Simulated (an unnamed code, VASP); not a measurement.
# Cross-check of BaNaLaWO6 between VASP and the unnamed code, part 2 of 2

Wanted: the spread between two codes on one cell, functional and k mesh. The cell is taken from a series of runs on this material, whose earlier steps may have relaxed, scaled, displaced or heated it; both programs get it as it stands.

VASP 6.6.1 and the unnamed code.

So far: Set-up; VASP: single point, HSE06.

### 3. The unnamed code: single point, HSE06

Level of this step: the unnamed code beside VASP: Kohn-Sham DFT, plane waves, HSE06 (unnamed code).

The unnamed code runs on its PAW soft_1 files.

The same cell, functional and mesh now go to the unnamed code, which takes its cutoff from its data sets.

input.yaml

```yaml
crystal:
  lattice:
    - [0.0, 4.32373871, 4.32373871]
    - [4.32373871, 0.0, 4.32373871]
    - [4.32373871, 4.32373871, 0.0]
  atoms:
    - { symbol: Na, position: [0.75, 0.75, 0.75] }
    - { symbol: Ba, position: [0.25, 0.25, 0.25] }
    - { symbol: La, position: [0.0, 0.0, 0.0] }
    - { symbol: W, position: [0.5, 0.5, 0.5] }
    - { symbol: O, position: [0.7244845028, 0.2755154972, 0.2755154972] }
    - { symbol: O, position: [0.2755154972, 0.7244845028, 0.7244845028] }
    - { symbol: O, position: [0.7244845028, 0.7244845028, 0.2755154972] }
    - { symbol: O, position: [0.2755154972, 0.2755154972, 0.7244845028] }
    - { symbol: O, position: [0.2755154972, 0.7244845028, 0.2755154972] }
    - { symbol: O, position: [0.7244845028, 0.2755154972, 0.7244845028] }
kpoints:
  mp_grid: { grid: [4, 4, 4] }
  band_path:
    path:
      - [0.0, 0.0, 0.0]
      - [-0.5, -0.5, 0.0]
      - [-0.375, -0.375, 0.25]
      - [-0.375, 0.0, 0.375]
      - [0.0, 0.0, 0.5]
      - [-0.5, -0.25, 0.25]
    npoints: 1
hamiltonian:
  xc: hse06
  pseudopotentials: { kind: paw, paw: { folder: soft_1 } }
scf:
  occupations: { method: fixed }
  n_extra_bands: 7
output:
  eigenvalues: true
```

The run is started by

```sh
dft run input.yaml --threads 2 --pin off --max-ram 92160MiB --backend cuda --events-out ev --progress --plain --runs-dir out --devices 1 --max-vram 13GiB
```

Numbers of over 12 decimals in the logs are rounded to 6 here.

What it wrote:

```text
scf.n_extra_bands = 7 over 40 filled bands (N_el = 80.0): the run solves 47 bands
GPUs: using 1 of 1 available (devices: 1).
Engine: dft, x86_64-unknown-linux-gnu
Pseudopotentials: kind: paw
Pseudopotential: Na, paw, valence charge 9, recommended cutoff 420 eV (normal), soft_1/Na.paw
Pseudopotential: Ba, paw, valence charge 10, recommended cutoff 420 eV (normal), soft_1/Ba.paw
Pseudopotential: La, paw, valence charge 11, recommended cutoff 420 eV (normal), soft_1/La.paw
Pseudopotential: W, paw, valence charge 14, recommended cutoff 420 eV (normal), soft_1/W.paw
Pseudopotential: O, paw, valence charge 6, recommended cutoff 420 eV (normal), soft_1/O.paw
Functional definition: HSE06
  parameter a = 0.25
  parameter omega = 0.11/bohr
  exchange = pbe_x - a*pbe_x_sr(omega) + a*exact_x_sr(omega)
  correlation = pbe_c
davidson cushion auto → on  (no smearing: the cushion is to keep the highest requested band from converging to the state above it; pin scf.eigensolver.cushion to override)
device memory: the entry about to start is reckoned to put 2.4 GiB on a device that reports 34.5 GiB free (of which the cap on the GPU budget leaves the run 13.0 GiB)
GPU FFT provider: cuFFT
GPU libraries: cuBLAS 13.8.2, cuFFT 12.4.0, cuSOLVER 12.3.4
Crystal: 10 atoms, lattice volume = 161.662 Å³
Basis set: ecut = 420 eV, 3143 PW (Γ)
Bands: 47, of which v1, the nominal top of the filled ones, is band 40 counted from 1 (39 counted from 0)
Symmetry: 24 space group operations
Space group: F-43m (ITA 216), of the structure as read, at distance tolerance 5.4e-5 Å
k-points: 8 of 64 (time reversal used)
Non-local potential: Na, projectors of the file, l = 0: 3, l = 1: 2, l = 2: 1
Non-local potential: Ba, projectors of the file, l = 0: 3, l = 1: 2, l = 2: 2, l = 3: 2
Non-local potential: La, projectors of the file, l = 0: 3, l = 1: 2, l = 2: 2, l = 3: 3
Non-local potential: W, projectors of the file, l = 0: 3, l = 1: 2, l = 2: 2, l = 3: 1
Non-local potential: O, projectors of the file, l = 0: 2, l = 1: 2, l = 2: 1
PAW form: soft (Blöchl's): semilocal exchange-correlation on the pseudo side does not see the compensation charge
PAW frozen core: Na, regenerated for the run's functional, and the local potential with it (the file was generated under x = pbe(κ = 0.804, μ = 0.219515), c = pbe(β = 0.066725))
PAW frozen core: Ba, regenerated for the run's functional, and the local potential with it (the file was generated under x = pbe(κ = 0.804, μ = 0.219515), c = pbe(β = 0.066725))
PAW frozen core: La, regenerated for the run's functional, and the local potential with it (the file was generated under x = pbe(κ = 0.804, μ = 0.219515), c = pbe(β = 0.066725))
PAW frozen core: W, regenerated for the run's functional, and the local potential with it (the file was generated under x = pbe(κ = 0.804, μ = 0.219515), c = pbe(β = 0.066725))
PAW frozen core: O, regenerated for the run's functional, and the local potential with it (the file was generated under x = pbe(κ = 0.804, μ = 0.219515), c = pbe(β = 0.066725))
PAW one-centre angular grid: Na, 110 points (default); XC on 96 Gauss nodes
PAW one-centre angular grid: Ba, 194 points (default); XC on 64 Gauss nodes
PAW one-centre angular grid: La, 590 points (default); XC on 64 Gauss nodes
PAW one-centre angular grid: W, 590 points (default); XC on 64 Gauss nodes
PAW one-centre angular grid: O, 110 points (default); XC on 96 Gauss nodes
Initial density: superposition of atomic densities (chi_scale 0.1, normalization cell, long waves kept (reshape's long-wave potential 0.02 eV rms))
Initial wavefunctions: pseudopotential atomic-orbital guess
GPU buffer pool allocated for 91125 grid points (all kernels)
GPU transforms: local potential and band sums: pruned to the plane-wave sphere, on 45×45×45
Functional: x = pbe(κ = 0.804, μ = 0.219515), c = pbe(β = 0.066725), warm-up for x = pbe(κ = 0.804, μ = 0.219515) + 0.25 (exact − pbe) at short range (hse, ω = 0.207870 Å⁻¹), c = pbe(β = 0.066725); HSE06 as pw.x's `hse` composes it (authors' and Libxc's form: `xc: wpbeh`)
SCF iter   1: F=—  HF=-27497.143923 eV  |F-HF|=—  |Δ(HF+E_count)|=         —  Δρ=9.84e-2  dr2=4.90e1  ethr=1.00e-1  ⟨swp⟩=3.1  Hψ=1101  notcnv=0
preconditioner: auto → none  [insulator: Δε(μ)=1.134 eV  Ē_g=8.920 eV  n_scr=50 (ndim 8)  ℏωp=22.6 eV  f_vac=0.000]
SCF iter   2: F=—  HF=-27502.213953 eV  |F-HF|=—  |Δ(HF+E_count)|=    5.07e0  Δρ=1.04e-1  dr2=6.16e1  ethr=6.12e-2  ⟨swp⟩=6.4  Hψ=1208  notcnv=0  defer=4
iter 3 solved again at ethr=5.86e-3 eV; its pass at ethr=6.12e-2 eV (dr2=4.69e0 eV) is discarded
SCF iter   3: F=—  HF=-27489.428171 eV  |F-HF|=—  |Δ(HF+E_count)|=    1.28e1  Δρ=4.65e-2  dr2=4.59e0  ethr=5.86e-3  ⟨swp⟩=5.5  Hψ=1821  notcnv=0  defer=9
SCF iter   4: F=—  HF=-27488.485771 eV  |F-HF|=—  |Δ(HF+E_count)|=   9.42e-1  Δρ=2.83e-2  dr2=1.56e0  ethr=5.73e-3  ⟨swp⟩=4.6  Hψ=868  notcnv=0  defer=1
SCF iter   5: F=—  HF=-27488.460547 eV  |F-HF|=—  |Δ(HF+E_count)|=   2.52e-2  Δρ=1.35e-2  dr2=5.80e-1  ethr=1.95e-3  ⟨swp⟩=7.2  Hψ=1382  notcnv=0  defer=8
SCF iter   6: F=—  HF=-27488.362560 eV  |F-HF|=—  |Δ(HF+E_count)|=   9.80e-2  Δρ=1.18e-2  dr2=3.93e-1  ethr=7.25e-4  ⟨swp⟩=4.1  Hψ=873  notcnv=0
[...]
device memory: the entry about to start is reckoned to put 2.8 GiB on a device that reports 32.8 GiB free (of which the cap on the GPU budget leaves the run 13.0 GiB)
GPU FFT provider: cuFFT
GPU libraries: cuBLAS 13.8.2, cuFFT 12.4.0, cuSOLVER 12.3.4
Initial density: handed on by an earlier stage of this run
Initial wavefunctions: those handed on with the density
GPU buffer pool allocated for 91125 grid points (all kernels)
GPU transforms: local potential and band sums: pruned to the plane-wave sphere, on 45×45×45
Functional: x = pbe(κ = 0.804, μ = 0.219515) + 0.25 (exact − pbe) at short range (hse, ω = 0.207870 Å⁻¹), c = pbe(β = 0.066725); HSE06 as pw.x's `hse` composes it (authors' and Libxc's form: `xc: wpbeh`)
Exchange kernel: α = 0.2500, screened, ω = 0.2079 Å⁻¹, Wigner–Seitz truncation, v(0) = 1046.7071 eV·Å³, q-mesh 4×4×4, nearest image of the exchange supercell L = 24.46 Å, pair-density grid 24×24×24, without the augmentation charges, whose exchange is taken in its separable form by FFT convolution over the k-point mesh (sized by the pseudopotential files, 36×36×36 at the most), smooth part of the exact exchange by density-matrix convolution in up to 5.96 GiB of GPU memory as planned if the GPU has room (build and FFT work areas not counted)
Frozen-core exchange: fock
[...]
preconditioner: auto → none  [insulator: Δε(μ)=4.174 eV  Ē_g=14.175 eV  n_scr=50 (ndim 8)  ℏωp=22.6 eV  f_vac=0.054]
SCF iter   2: F=—  HF=-27496.894395 eV  |F-HF|=—  |Δ(HF+E_count)|=   9.67e-2  Δρ=4.51e-3  dr2=6.41e-2  ethr=3.93e-6  ⟨swp⟩=6.9  Hψ=1649  notcnv=0  defer=13
SCF iter   3: F=—  HF=-27496.919092 eV  |F-HF|=—  |Δ(HF+E_count)|=   2.47e-2  Δρ=2.55e-3  dr2=1.58e-2  ethr=3.93e-6  ⟨swp⟩=7.2  Hψ=1533  notcnv=0  defer=15
SCF iter   4: F=—  HF=-27496.914535 eV  |F-HF|=—  |Δ(HF+E_count)|=   4.56e-3  Δρ=3.94e-4  dr2=3.67e-4  ethr=3.93e-6  ⟨swp⟩=5.8  Hψ=1333  notcnv=0  defer=1
SCF iter   5: F=—  HF=-27496.916417 eV  |F-HF|=—  |Δ(HF+E_count)|=   1.88e-3  Δρ=7.66e-4  dr2=9.77e-4  ethr=2.59e-7  ⟨swp⟩=7.1  Hψ=1435  notcnv=0  defer=18
SCF iter   6: F=-27496.916089 eV  HF=-27496.916132 eV  |F-HF|=4.31e-5  |Δ(HF+E_count)|=   2.86e-4  Δρ=1.65e-4  dr2=4.88e-5  ethr=2.59e-7  ⟨swp⟩=5.2  Hψ=1250  notcnv=0
SCF 2 stopped early in 6 iterations: F = -27496.916089 eV  dr2 = 4.88e-5
hybrid outer 1: dexx = +4.944e-2 eV, tail = 2.55e-4 eV
GPU FFT provider: cuFFT
GPU libraries: cuBLAS 13.8.2, cuFFT 12.4.0, cuSOLVER 12.3.4
GPU buffer pool allocated for 91125 grid points (all kernels)
GPU transforms: local potential and band sums: pruned to the plane-wave sphere, on 45×45×45
Exchange kernel: α = 0.2500, screened, ω = 0.2079 Å⁻¹, Wigner–Seitz truncation, v(0) = 1046.7071 eV·Å³, q-mesh 4×4×4, nearest image of the exchange supercell L = 24.46 Å, pair-density grid 24×24×24, without the augmentation charges, whose exchange is taken in its separable form by FFT convolution over the k-point mesh (sized by the pseudopotential files, 36×36×36 at the most), smooth part of the exact exchange by density-matrix convolution in up to 5.96 GiB of GPU memory as planned if the GPU has room (build and FFT work areas not counted)
Frozen-core exchange: fock
SCF iter   1: F=—  HF=-27496.914262 eV  |F-HF|=—  |Δ(HF+E_count)|=         —  Δρ=1.37e-4  dr2=4.28e-5  ethr=1.59e-6  ⟨swp⟩=8.0  Hψ=995  notcnv=0
preconditioner: auto → none  [insulator: Δε(μ)=3.824 eV  Ē_g=13.691 eV  n_scr=50 (ndim 8)  ℏωp=22.6 eV  f_vac=0.067]
iter 2 solved again at ethr=6.33e-10 eV; its pass at ethr=5.25e-8 eV (dr2=5.06e-7 eV) is discarded
SCF iter   2: F=—  HF=-27496.914249 eV  |F-HF|=—  |Δ(HF+E_count)|=   1.30e-5  Δρ=2.25e-5  dr2=7.63e-7  ethr=6.33e-10  ⟨swp⟩=5.1  Hψ=2387  notcnv=0
SCF iter   3: F=—  HF=-27496.914253 eV  |F-HF|=—  |Δ(HF+E_count)|=   3.72e-6  Δρ=2.13e-5  dr2=5.93e-7  ethr=6.17e-10  ⟨swp⟩=6.9  Hψ=1444  notcnv=0  defer=29
SCF iter   4: F=-27496.914253 eV  HF=-27496.914253 eV  |F-HF|=2.28e-9  |Δ(HF+E_count)|=   1.45e-7  Δρ=4.07e-6  dr2=1.28e-8  ethr=6.17e-10  ⟨swp⟩=6.1  Hψ=1094  notcnv=0  defer=6
SCF 3 converged in 4 iterations: F = -27496.914253 eV  dr2 = 1.28e-8
hybrid outer 2: dexx = +3.924e-6 eV, tail = 6.51e-8 eV, Δε = 1.41e-2 eV (about 3.39e-4 eV left of the loop's levels)
the search or the solves at the SCF's close seem to have found levels that the self-consistency loop had missed (the run counts 5). By its estimate they hold under 1e-12 electrons; where the run keeps them, the occupations were computed again with them
device memory: the entry about to start is reckoned to put 1.2 GiB on a device that reports 34.9 GiB free (of which the cap on the GPU budget leaves the run 13.0 GiB)
NSCF: frozen V_eff on 6 k-points
hybrid SCF converged: 2 outer / 10 inner (+9 warm-up), last move |dexx| = 3.92e-6 eV, tail = 6.51e-8 eV
Stability not checked: this state was not tested for a lower state beside it, because the functional holds exact exchange (a hybrid, or Hartree-Fock), whose exchange loop this test does not read (fock_operator; see scf.lower_state_search)
Free energy (F): -27496.914252 eV
Frozen-core exchange: fock
Harris-Foulkes:  -27496.914252 eV  (|F-HF|=2.28e-9)
Internal energy: -27496.914252 eV  (E = F + TS)
E sigma→0 (E₀):  -27496.914252 eV
Fermi energy:    6.347778 eV
--- Per-component energies (eV) ---
  E_band       = -714.168985
  E_kinetic    = 1885.839942
  E_local      = -5590.924321  (includes V_loc(G=0)·N_el)
  E_nonlocal   = 737.847773
  E_hartree    = 2072.471128
  E_xc         = -861.718652
  E_vxc        = -877.348790  (∫ρ·V_xc dr)
  E_exx        = -239.958397  (= α·E_x^exact, valence–valence)
  E_paw        = -20438.351882  (= ΣΔE_a)
  E_vpaw       = -534.615744  (= ΣTr[D̂ρ^β])
  E_aug_tail   = 0.004609  (compensation charges beyond the density's cutoff)
  E_ewald      = -5058.690013
  E_core_change = -3.434439  (= ΣΔE_core)
  E_smearing   = -0.000000  (= −TS)
  E_closure    = 0.000000  (closes the sum)
  Σ components = -27496.914252   (vs F -27496.914252, Δ=-3.64e-12)
--- Band table (eV; the first three rows and the last of 8) ---
  k-point 0: bands = [... 36 lower, 5.7298, 6.3478, 6.3478, 6.3478, 10.3232, 10.3232, 10.3232, 11.8270, ... 3 higher]
  k-point 1: bands = [... 36 lower, 5.4047, 6.1757, 6.1757, 6.2191, 10.6716, 10.7673, 10.7673, 12.5275, ... 3 higher]
  k-point 2: bands = [... 36 lower, 5.5249, 5.9847, 5.9847, 6.0455, 11.0938, 11.2318, 11.2318, 13.4368, ... 3 higher]
  k-point 7: bands = [... 36 lower, 5.6274, 5.6778, 5.9539, 6.1030, 10.9442, 11.0934, 11.7514, 13.7576, ... 3 higher]
```

Wall time 68 s (1 × NVIDIA H100 80GB HBM3 (shared by up to 6 runs) with 2 threads of AMD EPYC 7R13 (Zen 3), shared host); peak memory 1.4 GiB.

In the SCF lines HF is the Harris–Foulkes energy and dr2 the Hartree energy of the density residual, in eV; the loop may stop once dr2 is under the threshold and the program's other checks hold. Hψ counts applications of the Hamiltonian.

### 4. Differences

Known differences besides the potentials themselves: exact exchange at q = 0 is treated differently, which shows on coarse meshes; VASP keeps PBE cores, the unnamed code makes them for the functional; fixed occupations in the unnamed code, narrow Gaussian smearing in VASP; the data sets hold 80 valence electrons in the unnamed code (on its PAW soft_1 files) and 70 in VASP; the cutoff is 420 eV in the unnamed code and 520 eV in VASP; VASP takes a coarser grid for exact exchange (PRECFOCK = Fast). Total energies have different zeros and are not compared.

The two programs side by side:

| quantity | unnamed code | VASP | difference |
| --- | --- | --- | --- |
| gap on the k mesh (eV) | 3.825 | 3.663 | +0.163 |

A gap on the mesh is an upper bound, since the band edges may lie between its points; neither run holds spin-orbit coupling, which can move the band edges of a compound of W.

### 5. Summary of results

```json
{"difference in gap on the k mesh (single point, HSE06)": "0.16 eV"}
```

**Reading.** The difference in gap on the k mesh is 0.16 eV (single point, HSE06), beyond the 0.08 eV picked in this series as the mark of a large difference. The data sets hold unlike numbers of valence electrons (80 in the unnamed code and 70 in VASP), so part of the differences may come from the potentials. What causes the difference of the single point, HSE06 pair stays open here. How closely two codes agree says nothing of how well the functional describes the real material.

[Lines on the potential files, build, host, timing and source positions are cut from VASP's logs without a mark.]

[Logs are printed without paths, hosts, clocks, repeated set-up lines and the standing remarks that a program may print on its own settings, such as how far it seeks lower states.]

[Hosts, paths, dates, database ids (printed as entryN), source tags and the programs' standing remarks are cut or masked in the printed files.]

[VASP runs that did not converge can be left out without a line of their own.]
